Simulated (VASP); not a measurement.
Crystal: Li2Pt.

```xyz
6
Lattice="-4.1860 0.0000 0.0000 -2.0930 3.6252 2.6610 -2.0930 3.6252 -2.6610" Properties=species:S:1:pos:R:3 pbc="T T T"
Li   -4.2000    2.3733    1.3274
Li   -4.1720    2.4603   -1.3274
Li   -4.1481    4.8441   -1.3616
Li   -4.2239    4.8231    1.3616
Pt   -6.2787    3.6562   -2.6341
Pt   -2.0933    3.5942   -0.0269
```

The cell isn't the ideal one: a zone-boundary wave of random shape, sigma 0.02 Å.

- Program: VASP 6.6.1
- Task: relaxation of cell and atoms
- Functional: RPBE
- Potentials or basis: VASP PAW PBE potentials, release 64 (Li_sv, Pt)
- Cutoff: 600 eV
- k mesh: 7 × 6 × 6
- Occupations: methfessel-paxton, width 0.2 eV
- Spin: no spin polarisation

At the start: pressure 3.5 GPa; volume 13.46 Å³/atom.

Question: Where does the relaxation end?

Answer: Over 15 steps the energy falls by 13.1 meV/atom and the volume is 14.07 Å³/atom (+4.5 %); space group P6/mmm (No. 191, to 0.05 Å).

The path:
| step | energy change (eV) | largest force (eV/Å) | pressure (GPa) | volume (Å³) |
| --- | --- | --- | --- | --- |
| 1 | 0.0000 | 0.6758 | 3.54 | 80.76 |
| 2 | -0.0646 | 0.1522 | -0.04 | 84.28 |
| 3 | -0.0646 | 0.1524 | -0.03 | 84.27 |
| 4 | -0.0703 | 0.1182 | -0.07 | 84.42 |
| 5 | -0.0765 | 0.0528 | -0.14 | 84.78 |
| 6 | -0.0766 | 0.0518 | -0.14 | 84.80 |
| 7 | -0.0776 | 0.0397 | -0.05 | 84.60 |
| 8 | -0.0781 | 0.0286 | 0.10 | 84.24 |
| 9 | -0.0781 | 0.0291 | 0.07 | 84.31 |
| 10 | -0.0784 | 0.0186 | -0.02 | 84.42 |
| 11 | -0.0784 | 0.0164 | -0.09 | 84.51 |
| 12 | -0.0785 | 0.0115 | -0.03 | 84.45 |
| 13 | -0.0785 | 0.0123 | 0.00 | 84.42 |
| 14 | -0.0785 | 0.0124 | 0.00 | 84.42 |
| 15 | -0.0786 | 0.0091 | 0.00 | 84.42 |

Final structure:
```cif
data_structure
_symmetry_space_group_name_H-M 'P 1'
_symmetry_Int_Tables_number 1
_cell_length_a 4.2506
_cell_length_b 5.0275
_cell_length_c 5.0275
_cell_angle_alpha 65.059
_cell_angle_beta 65.122
_cell_angle_gamma 65.122
_cell_volume 84.42
loop_
_atom_site_label
_atom_site_type_symbol
_atom_site_fract_x
_atom_site_fract_y
_atom_site_fract_z
_atom_site_occupancy
Li1 Li 0.66612 0.58342 0.08321 1
Li2 Li 0.66791 0.08345 0.58314 1
Li3 Li 0.33163 0.41687 0.91680 1
Li4 Li 0.33435 0.91622 0.41682 1
Pt1 Pt 0.00009 0.99995 0.99990 1
Pt2 Pt 0.99991 0.50008 0.50014 1
```

Caveat: the cutoff is under 1.25 times the usual one of these potentials, so pressure, stress and relaxed cells hold a basis-set (Pulay) error; the PAW data sets were made with another functional, which shifts forces and pressure a little.

The RPBE cell relaxation behind this (6 atoms in its input) took 12 min of wall time on one MPI rank of Intel Xeon 6975P-C (Granite Rapids). Launch command: `mpirun -np 1 vasp_std > vasp.out`. The host was shared with other jobs.
